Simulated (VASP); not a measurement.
**PbS: convergence with the plane-wave cutoff and smearing**

Aim: find what the plane-wave cutoff and smearing change for PbS, and what they cost. The series runs use LDA. The plane-wave cutoff tried: ENCUT = 160; ENCUT = 190; ENCUT = 230; ENCUT = 260; ENCUT = 300; ENCUT = 340; ENCUT = 410; ENCUT = 520. The smearing tried: ISMEAR = -1, SIGMA = 0.01; ISMEAR = -1, SIGMA = 0.05; ISMEAR = -1, SIGMA = 0.1; ISMEAR = -1, SIGMA = 0.2; ISMEAR = -1, SIGMA = 0.5; ISMEAR = 1, SIGMA = 0.01; ISMEAR = 1, SIGMA = 0.05; ISMEAR = 1, SIGMA = 0.1; ISMEAR = 1, SIGMA = 0.2; ISMEAR = 1, SIGMA = 0.5; ISMEAR = -5. The start is a computed cell from the Materials Project.

Method: LDA; plane waves and PAW (Pb_d, S), in VASP 6.6.1.

## Step 1: Set-up

Symmetry: Pnma, No. 62, orthorhombic system. The conventional cell has a = 8.433 Å, b = 4.231 Å, c = 5.982 Å, α = 90.00°, β = 90.00°, γ = 90.00°. Pb has 6 S at 2.98 to 3.00 Å nearest. Nearest to S lie 6 Pb at 2.98 to 3.00 Å. Farther neighbours and most contacts between anions are not listed.

Coordinates:

```xyz
8
Lattice="8.4332 0.0000 0.0000 0.0000 4.2305 0.0000 0.0000 0.0000 5.9825" Properties=species:S:1:pos:R:3 pbc="T T T"
Pb    1.0437    3.1729    4.4874
Pb    5.2603    3.1729    4.4863
Pb    7.3895    1.0576    1.4951
Pb    3.1729    1.0576    1.4962
S     7.3770    1.0576    4.4925
S     3.1604    1.0576    4.4812
S     1.0562    3.1729    1.4899
S     5.2728    3.1729    1.5013
```

## Step 2: Plane-wave cutoff: ENCUT = 160

The basis grows with ENCUT, and energy and stress both move with it. LDA, the lowest rung, knows the local density alone.

File INCAR:

```
SYSTEM = PbS
PREC = Accurate
ENCUT = 160
EDIFF = 1E-06
NELM = 100
ISMEAR = -1
SIGMA = 0.05
LREAL = .FALSE.
ALGO = Normal
GGA = CA
NBANDS = 49
LORBIT = 11
LWAVE = .FALSE.
LCHARG = .FALSE.
KPAR = 4
NCORE = 2
ISIF = 2
```

File POSCAR:

```
PbS
1.0
    8.4331939300      0.0000000000      0.0000000000
    0.0000000000      4.2305071600      0.0000000000
    0.0000000000      0.0000000000      5.9824948000
Pb S
4 4
Direct
    0.1237649400      0.7500000000      0.7500887600
    0.6237649400      0.7500000000      0.7499112400
    0.8762350600      0.2500000000      0.2499112400
    0.3762350600      0.2500000000      0.2500887600
    0.8747563400      0.2500000000      0.7509490300
    0.3747563400      0.2500000000      0.7490509700
    0.1252436600      0.7500000000      0.2490509700
    0.6252436600      0.7500000000      0.2509490300
```

File KPOINTS:

```
Automatic mesh
0
Gamma
3 5 4
0 0 0
```

The projector-augmented-wave data sets are Pb_d and S (PBE family, release 64).

Launch:

```console
$ mpirun -np 8 vasp_std
```

Output:

```text
[banner, memory and clock lines left out]
running    8 mpi-ranks, on    1 nodes
 distrk:  each k-point on    2 cores,    4 groups
 distr:  one band on    2 cores,    1 groups

 POSCAR found type information on POSCAR PbS
 POSCAR found :  2 types and       8 ions
|                                                                             |
|               ----> ADVICE to this user running VASP <----                  |
|                                                                             |
|     You enforced a specific xc type in the INCAR file but a different       |
|     [... a line on the potential file left out ...]
|     I HOPE YOU KNOW WHAT YOU ARE DOING!                                     |
|                                                                             |

 LDA part: xc-table for (Slater(with rela. corr.)+CA(PZ))
 , standard interpolation
 POSCAR, INCAR and KPOINTS ok, starting setup
 FFT: planning ... GRIDC
 FFT: planning ... GRID_SOFT
 FFT: planning ... GRID
 WAVECAR not read
 entering main loop
       N       E                     dE             d eps       ncg     rms          rms(c)
DAV:   1     0.390955239498E+03    0.39096E+03   -0.21748E+04  2165   0.624E+02
DAV:   2    -0.928058513260E+01   -0.40024E+03   -0.38671E+03  2036   0.248E+02
DAV:   3    -0.304285056497E+02   -0.21148E+02   -0.20829E+02  2106   0.582E+01
DAV:   4    -0.308256690695E+02   -0.39716E+00   -0.39622E+00  2027   0.746E+00
DAV:   5    -0.308374045967E+02   -0.11736E-01   -0.11726E-01  2128   0.985E-01    0.245E+01
DAV:   6    -0.284676503612E+02    0.23698E+01   -0.57335E+00  2072   0.145E+01    0.148E+01
DAV:   7    -0.283839134397E+02    0.83737E-01   -0.20202E+00  2165   0.725E+00    0.298E+00
DAV:   8    -0.283547528239E+02    0.29161E-01   -0.16252E-01  2052   0.198E+00    0.574E-01
DAV:   9    -0.283530640716E+02    0.16888E-02   -0.17707E-02  2007   0.569E-01    0.210E-01
DAV:  10    -0.283529540809E+02    0.10999E-03   -0.10961E-03  1999   0.204E-01    0.112E-01
DAV:  11    -0.283529938949E+02   -0.39814E-04   -0.24362E-04  1999   0.519E-02    0.430E-02
DAV:  12    -0.283529671079E+02    0.26787E-04   -0.86712E-05  2049   0.479E-02    0.575E-03
DAV:  13    -0.283529675838E+02   -0.47588E-06   -0.94638E-06  1728   0.923E-03
   1 F= -.28352968E+02 E0= -.28352290E+02  d E =-.135558E-02
```

Wall time 11 s (8 MPI ranks of Intel Xeon Platinum 8488C (Sapphire Rapids), shared host); peak memory 1.1 GiB; 38 s of CPU time.

Lines that name or quote the potential files are left out of all logs, and their timing lines are given in words.

Parts of OUTCAR (step 2):

```text
ion  position               nearest neighbor table
   1  0.124  0.750  0.750-   5 2.98   5 2.98   7 2.99   6 2.99   6 2.99   7 3.00
   2  0.624  0.750  0.750-   6 2.98   6 2.98   8 2.99   5 2.99   5 2.99   8 3.00
   3  0.876  0.250  0.250-   7 2.98   7 2.98   5 2.99   8 2.99   8 2.99   5 3.00
   4  0.376  0.250  0.250-   8 2.98   8 2.98   6 2.99   7 2.99   7 2.99   6 3.00
   5  0.875  0.250  0.751-   1 2.98   1 2.98   3 2.99   2 2.99   2 2.99   3 3.00
   6  0.375  0.250  0.749-   2 2.98   2 2.98   4 2.99   1 2.99   1 2.99   4 3.00
   7  0.125  0.750  0.249-   3 2.98   3 2.98   1 2.99   4 2.99   4 2.99   1 3.00
   8  0.625  0.750  0.251-   4 2.98   4 2.98   2 2.99   3 2.99   3 2.99   2 3.00

  LATTYP: Found a simple orthorhombic cell.
 ALAT       =     4.2305071600
 B/A-ratio  =     1.4141318224
 C/A-ratio  =     1.9934238641

 Subroutine GETGRP returns: Found  8 space group operations
 (whereof  2 operations were pure point group operations)

The static configuration has the point symmetry S_2 .
 The point group associated with its full space group is D_2h.

 Found     18 irreducible k-points:

   k-points           NKPTS =     18   k-points in BZ     NKDIM =     18   number of bands    NBANDS=     49

   dimension x,y,z NGX =    36 NGY =   18 NGZ =   28
   dimension x,y,z NGXF=    72 NGYF=   36 NGZF=   56

   ENCUT  =  160.0 eV  11.76 Ry    3.43 a.u.   8.70  4.36  6.17*2*pi/ulx,y,z

   NELECT =      80.0000    total number of electrons

 k-points in reciprocal lattice and weights: Automatic mesh
   0.00000000  0.00000000  0.00000000       0.017
   0.33333333  0.00000000  0.00000000       0.033
   0.00000000  0.20000000  0.00000000       0.033
   0.33333333  0.20000000  0.00000000       0.067
   0.00000000  0.40000000  0.00000000       0.033
   0.33333333  0.40000000  0.00000000       0.067
   0.00000000  0.00000000  0.25000000       0.033
   0.33333333  0.00000000  0.25000000       0.067
   0.00000000  0.20000000  0.25000000       0.067
[...]
0.00000000  0.40000000  0.50000000       0.033
   0.33333333  0.40000000  0.50000000       0.067

 average (electrostatic) potential at core
       1 -92.9901       2 -92.9901       3 -92.9901       4 -92.9901       5 -86.2577
       6 -86.2577       7 -86.2577       8 -86.2577

 E-fermi :   5.3556

 k-point     1 :       0.0000    0.0000    0.0000
  band No.  band energies     occupation
    ...
     36       3.2458      2.00000
     37       3.4778      2.00000
     38       3.4926      2.00000
     39       4.4389      2.00000
     40       4.4645      2.00000
     41       6.5678      0.00000
     42       6.5758      0.00000
     43       7.6143      0.00000
     44       7.6176      0.00000
     45       9.1381      0.00000
    ...

 k-point     2 :       0.3333    0.0000    0.0000
  band No.  band energies     occupation
    ...
     36       3.3542      2.00000
     37       3.3824      2.00000
     38       3.6452      2.00000
     39       3.6904      2.00000
     40       4.5370      2.00000
     41       6.9119      0.00000
     42       7.8310      0.00000
     43       7.8753      0.00000
     44       8.5993      0.00000
     45       8.7897      0.00000
    ...

 k-point     3 :       0.0000    0.2000    0.0000
  band No.  band energies     occupation
    ...
     36       2.9731      2.00000
     37       3.4539      2.00000
     38       3.5503      2.00000
     39       3.5695      2.00000
     40       3.8557      2.00000
     41       7.8957      0.00000
     42       7.9101      0.00000
     43       8.3978      0.00000
     44       8.8621      0.00000
     45       8.9453      0.00000
    ...

  Total     -163.9823995   -163.8912463   -163.5445180      0.0000000     -0.0000000      0.0000000
  in kB    -1230.9515730  -1230.2673217  -1227.6645682      0.0000000     -0.0000000      0.0000000
  external PRESSURE =   -1229.6278210 kB  Pullay stress =       0.0000000 kB

  energy-cutoff  :      160.00
  volume of cell :      213.44
      direct lattice vectors                 reciprocal lattice vectors
     8.433193930  0.000000000  0.000000000     0.118579035  0.000000000  0.000000000
     0.000000000  4.230507160  0.000000000     0.000000000  0.236378279  0.000000000
     0.000000000  0.000000000  5.982494800     0.000000000  0.000000000  0.167154345

 POSITION                                       TOTAL-FORCE (eV/Angst)
 -----------------------------------------------------------------------------------
      1.04373      3.17288      4.48740        -0.002000     -0.000000     -0.000758
      5.26033      3.17288      4.48634        -0.002000      0.000000      0.000758
      7.38946      1.05763      1.49509         0.002000      0.000000      0.000758
      3.17286      1.05763      1.49615         0.002000     -0.000000     -0.000758
      7.37699      1.05763      4.49255         0.001948      0.000000     -0.009024
      3.16039      1.05763      4.48119         0.001948      0.000000      0.009024
      1.05620      3.17288      1.48995        -0.001948     -0.000000      0.009024
      5.27280      3.17288      1.50130        -0.001948      0.000000     -0.009024
 -----------------------------------------------------------------------------------
    total drift:                                0.000000      0.000000     -0.000000

  FREE ENERGIE OF THE ION-ELECTRON SYSTEM (eV)
  ---------------------------------------------------
  free  energy   TOTEN  =       -28.3529675838 eV

  energy  without entropy=      -28.3516120051  energy(sigma->0) =      -28.35228979

 total charge
# of ion       s       p       d       tot
------------------------------------------
    1        1.451   0.512  10.102  12.065
    2        1.451   0.512  10.102  12.065
    3        1.451   0.512  10.102  12.065
    4        1.451   0.512  10.102  12.065
    5        1.371   2.440   0.000   3.811
    6        1.371   2.440   0.000   3.811
    7        1.371   2.440   0.000   3.811
    8        1.371   2.440   0.000   3.811
--------------------------------------------------
tot         11.290  11.807  40.408  63.504

[... 3 further parts left out ...]
```

The gap is read on the k-mesh alone, so it is an upper bound where the band edges lie off the mesh. Spin-orbit coupling is off here; with elements this heavy it splits and shifts levels by tenths of an eV or more. The PAW data sets were made with PBE, though LDA sets exist; this is a small mismatch.

A gap read on the k-mesh alone can miss the band edges.

Numbers from this step:

| Item | Value |
| --- | --- |
| SCF cycles | 13 |
| electrons | 80 |
| bands | 49 |
| irreducible k-points | 18 |
| symmetry operations | 8 |
| free energy (TOTEN) | -28.35 eV |
| energy at zero smearing | -28.35 eV |
| Fermi energy | 5.356 eV |
| pressure | -123.0 GPa |
| metallic | no |
| valence top at k | 0, 0, 0.5 |
| conduction bottom at k | 0, 0, 0.5 |
| least direct gap at k | 0, 0, 0.5 |
| gap on the k-mesh | 0.2919 eV |
| least direct gap on the k-mesh | 0.2919 eV |

The series starts at -3.5440 eV an atom and -122.96 GPa, after 13 cycles in 11 s.

## Step 3: Plane-wave cutoff: ENCUT = 190

INCAR: that of step 2 with these lines changed.

```diff
@@ -2,3 +2,3 @@
 PREC = Accurate
-ENCUT = 160
+ENCUT = 190
 EDIFF = 1E-06
```

POSCAR is that of step 2.

KPOINTS is that of step 2.

Launch:

```console
$ mpirun -np 8 vasp_std
```

Output:

```text
[banner, memory and clock lines left out]
running    8 mpi-ranks, on    1 nodes
[...]
[... a notice as in an earlier step ...]

 LDA part: xc-table for (Slater(with rela. corr.)+CA(PZ))
 , standard interpolation
 POSCAR, INCAR and KPOINTS ok, starting setup
[...]
entering main loop
       N       E                     dE             d eps       ncg     rms          rms(c)
DAV:   1     0.503622908891E+03    0.50362E+03   -0.22853E+04  1948   0.758E+02
DAV:   2    -0.216890030857E+01   -0.50579E+03   -0.48910E+03  1985   0.298E+02
DAV:   3    -0.398388437431E+02   -0.37670E+02   -0.37098E+02  2191   0.876E+01
DAV:   4    -0.407077367721E+02   -0.86889E+00   -0.86608E+00  1978   0.139E+01
[...]
DAV:  11    -0.389802464520E+02   -0.12456E-04   -0.11060E-04  2072   0.361E-02    0.217E-02
DAV:  12    -0.389802355182E+02    0.10934E-04   -0.36735E-05  2235   0.424E-02    0.879E-03
DAV:  13    -0.389802357828E+02   -0.26456E-06   -0.36925E-06  1679   0.774E-03
   1 F= -.38980236E+02 E0= -.38979527E+02  d E =-.141731E-02
```

Wall time 14 s (8 MPI ranks); peak memory 1.1 GiB.

OUTCAR, selected parts (step 3):

```text
  Total      -39.9751974    -40.2533037    -39.7829181      0.0000000     -0.0000000      0.0000000
  in kB     -300.0781321   -302.1657671   -298.6347665      0.0000000     -0.0000000      0.0000000
  external PRESSURE =    -300.2928886 kB  Pullay stress =       0.0000000 kB

 POSITION                                       TOTAL-FORCE (eV/Angst)
 -----------------------------------------------------------------------------------
      1.04373      3.17288      4.48740         0.013993     -0.000000     -0.000567
      5.26033      3.17288      4.48634         0.013993     -0.000000      0.000567
      7.38946      1.05763      1.49509        -0.013993     -0.000000      0.000567
      3.17286      1.05763      1.49615        -0.013993      0.000000     -0.000567
      7.37699      1.05763      4.49255         0.002844      0.000000     -0.006162
      3.16039      1.05763      4.48119         0.002844      0.000000      0.006162
      1.05620      3.17288      1.48995        -0.002844     -0.000000      0.006162
      5.27280      3.17288      1.50130        -0.002844      0.000000     -0.006162
 -----------------------------------------------------------------------------------
    total drift:                               -0.000000      0.000000     -0.000000

  FREE ENERGIE OF THE ION-ELECTRON SYSTEM (eV)
  ---------------------------------------------------
  free  energy   TOTEN  =       -38.9802357828 eV

  energy  without entropy=      -38.9788184757  energy(sigma->0) =      -38.97952713

[... 1 part as in an earlier step ...]

[... 2 further parts left out ...]
[key lines of the parts left out:]
E-fermi :   5.3645
```

Against the run before the energy moves by -1328.40 meV an atom and the pressure by +92.93 GPa, after 13 cycles in 14 s.

## Step 4: Plane-wave cutoff: ENCUT = 230

INCAR: that of step 3 with these lines changed.

```diff
@@ -2,3 +2,3 @@
 PREC = Accurate
-ENCUT = 190
+ENCUT = 230
 EDIFF = 1E-06
```

POSCAR is that of step 3.

KPOINTS is that of step 3.

Launch:

```console
$ mpirun -np 8 vasp_std
```

Output:

```text
[... set-up lines as in an earlier step ...]
 entering main loop
       N       E                     dE             d eps       ncg     rms          rms(c)
DAV:   1     0.630357744900E+03    0.63036E+03   -0.24346E+04  1797   0.930E+02
DAV:   2     0.215054714649E+02   -0.60885E+03   -0.58646E+03  1942   0.344E+02
DAV:   3    -0.395883400218E+02   -0.61094E+02   -0.59676E+02  2296   0.122E+02
DAV:   4    -0.416092523267E+02   -0.20209E+01   -0.20091E+01  2086   0.241E+01
[...]
DAV:  10    -0.399138521994E+02   -0.19802E-03   -0.12477E-03  2107   0.149E-01    0.678E-02
DAV:  11    -0.399138566447E+02   -0.44452E-05   -0.63676E-05  2368   0.406E-02    0.136E-02
DAV:  12    -0.399138567642E+02   -0.11949E-06   -0.24886E-06  1566   0.791E-03
   1 F= -.39913857E+02 E0= -.39913112E+02  d E =-.148907E-02
```

The job ended after 15 s (8 MPI ranks; peak memory 1.2 GiB; 64 s of CPU time).

Parts of OUTCAR (step 4):

```text
  Total       -8.4246404     -8.5853261     -7.9354291      0.0000000      0.0000000      0.0000000
  in kB      -63.2404722    -64.4466764    -59.5681543      0.0000000      0.0000000      0.0000000
  external PRESSURE =     -62.4184343 kB  Pullay stress =       0.0000000 kB

 POSITION                                       TOTAL-FORCE (eV/Angst)
 -----------------------------------------------------------------------------------
      1.04373      3.17288      4.48740         0.007227     -0.000000      0.000063
      5.26033      3.17288      4.48634         0.007227      0.000000     -0.000063
      7.38946      1.05763      1.49509        -0.007227      0.000000     -0.000063
      3.17286      1.05763      1.49615        -0.007227      0.000000      0.000063
      7.37699      1.05763      4.49255         0.003808      0.000000     -0.006394
      3.16039      1.05763      4.48119         0.003808      0.000000      0.006394
      1.05620      3.17288      1.48995        -0.003808     -0.000000      0.006394
      5.27280      3.17288      1.50130        -0.003808      0.000000     -0.006394
 -----------------------------------------------------------------------------------
    total drift:                                0.000000      0.000000     -0.000000

  FREE ENERGIE OF THE ION-ELECTRON SYSTEM (eV)
  ---------------------------------------------------
  free  energy   TOTEN  =       -39.9138567642 eV

  energy  without entropy=      -39.9123676985  energy(sigma->0) =      -39.91311223

[... 1 part as in an earlier step ...]

[... 2 further parts left out ...]
[key lines of the parts left out:]
E-fermi :   5.3672
```

Against the run before the energy moves by -116.70 meV an atom and the pressure by +23.79 GPa, after 12 cycles in 15 s.

## Step 5: Plane-wave cutoff: ENCUT = 260

INCAR: that of step 4 with these lines changed.

```diff
@@ -2,3 +2,3 @@
 PREC = Accurate
-ENCUT = 230
+ENCUT = 260
 EDIFF = 1E-06
```

POSCAR is that of step 4.

KPOINTS is that of step 4.

Launch:

```console
$ mpirun -np 8 vasp_std
```

Output:

```text
[... set-up lines as in an earlier step ...]
 entering main loop
       N       E                     dE             d eps       ncg     rms          rms(c)
DAV:   1     0.698600168569E+03    0.69860E+03   -0.25303E+04  1788   0.104E+03
DAV:   2     0.369947365442E+02   -0.66161E+03   -0.63653E+03  1926   0.368E+02
DAV:   3    -0.385722438519E+02   -0.75567E+02   -0.73390E+02  2294   0.143E+02
DAV:   4    -0.416636246995E+02   -0.30914E+01   -0.30680E+01  2079   0.316E+01
[...]
DAV:  10    -0.400108876851E+02   -0.19279E-03   -0.12301E-03  2054   0.142E-01    0.412E-02
DAV:  11    -0.400108978009E+02   -0.10116E-04   -0.65987E-05  2512   0.472E-02    0.959E-03
DAV:  12    -0.400108977609E+02    0.40001E-07   -0.28047E-06  1637   0.101E-02
   1 F= -.40010898E+02 E0= -.40010169E+02  d E =-.145719E-02
```

Run time: 16 s. Hardware: 8 MPI ranks; peak memory 1.3 GiB.

Parts of OUTCAR (step 5):

```text
  Total       -5.5778441     -5.7462826     -5.1054512      0.0000000     -0.0000000      0.0000000
  in kB      -41.8706882    -43.1350904    -38.3246204      0.0000000     -0.0000000      0.0000000
  external PRESSURE =     -41.1101330 kB  Pullay stress =       0.0000000 kB

 POSITION                                       TOTAL-FORCE (eV/Angst)
 -----------------------------------------------------------------------------------
      1.04373      3.17288      4.48740         0.008983     -0.000000      0.000017
      5.26033      3.17288      4.48634         0.008983     -0.000000     -0.000017
      7.38946      1.05763      1.49509        -0.008983     -0.000000     -0.000017
      3.17286      1.05763      1.49615        -0.008983     -0.000000      0.000017
      7.37699      1.05763      4.49255         0.003819      0.000000     -0.006082
      3.16039      1.05763      4.48119         0.003819      0.000000      0.006082
      1.05620      3.17288      1.48995        -0.003819     -0.000000      0.006082
      5.27280      3.17288      1.50130        -0.003819     -0.000000     -0.006082
 -----------------------------------------------------------------------------------
    total drift:                                0.000000      0.000000     -0.000000

  FREE ENERGIE OF THE ION-ELECTRON SYSTEM (eV)
  ---------------------------------------------------
  free  energy   TOTEN  =       -40.0108977609 eV

  energy  without entropy=      -40.0094405674  energy(sigma->0) =      -40.01016916

[... 1 part as in an earlier step ...]

[... 2 further parts left out ...]
[key lines of the parts left out:]
E-fermi :   5.3639
```

Against the run before the energy moves by -12.13 meV an atom and the pressure by +2.13 GPa, after 12 cycles in 16 s.

[end of part 1 of 4]

[Lines on the potential files, build, host, timing and source positions are cut from VASP's logs without a mark.]

[Logs are printed without paths, hosts, clocks, repeated set-up lines and the standing remarks that a program may print on its own settings, such as how far it seeks lower states.]

[Hosts, paths, dates, database ids (printed as entryN), source tags and the programs' standing remarks are cut or masked in the printed files.]

[A measured line is paired with the nearest computed mode of its activity, which favours agreement.]

[In band tables of VASP the shares of atoms and orbitals are scaled to a sum of 1 inside the atoms' spheres.]
